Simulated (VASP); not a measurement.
Rb2IrF6, 9 atoms in the cell. The typed cell holds 9 atoms: a = 5.972 Å, b = 5.972 Å, c = 4.794 Å, α = 90.00°, β = 90.00°, γ = 120.00°.  The cell isn't the ideal one: atoms moved at random, drawn with an rms of 0.05 Å.

| Property | Result |
| --- | --- |
| Program | VASP 6.6.1 |
| Task | single point |
| Functional | PBE |
| Potentials or basis | VASP PAW PBE potentials, release 64 (Ir, Rb_sv, F) |
| Cutoff | 520 eV |
| k mesh | 5 × 5 × 6 |
| Occupations | fermi-dirac, width 0.05 eV |
| Spin | no spin polarisation |
| Further INCAR settings | ALGO = Normal; EDIFF = 1e-07; NBANDS = 44 |

Potentials or basis: VASP PAW PBE potentials, release 64 (Ir, Rb_sv, F).

Command:

```console
$ cat potpaw_PBE.64/Ir/POTCAR potpaw_PBE.64/Rb_sv/POTCAR potpaw_PBE.64/F/POTCAR > POTCAR
$ mpirun -np 1 vasp_std > vasp.out
```

Hardware: 1 thread of Intel(R) Xeon(R) 6975P-C (Granite Rapids), with other jobs on the host.

Question: Estimate the wall time of this run.

Answer: Wall time 4.4 min on 1 thread of Intel(R) Xeon(R) 6975P-C (Granite Rapids), with other jobs on the host, peak memory 0.55 GiB. Counts: scf iterations 18, k points 76.
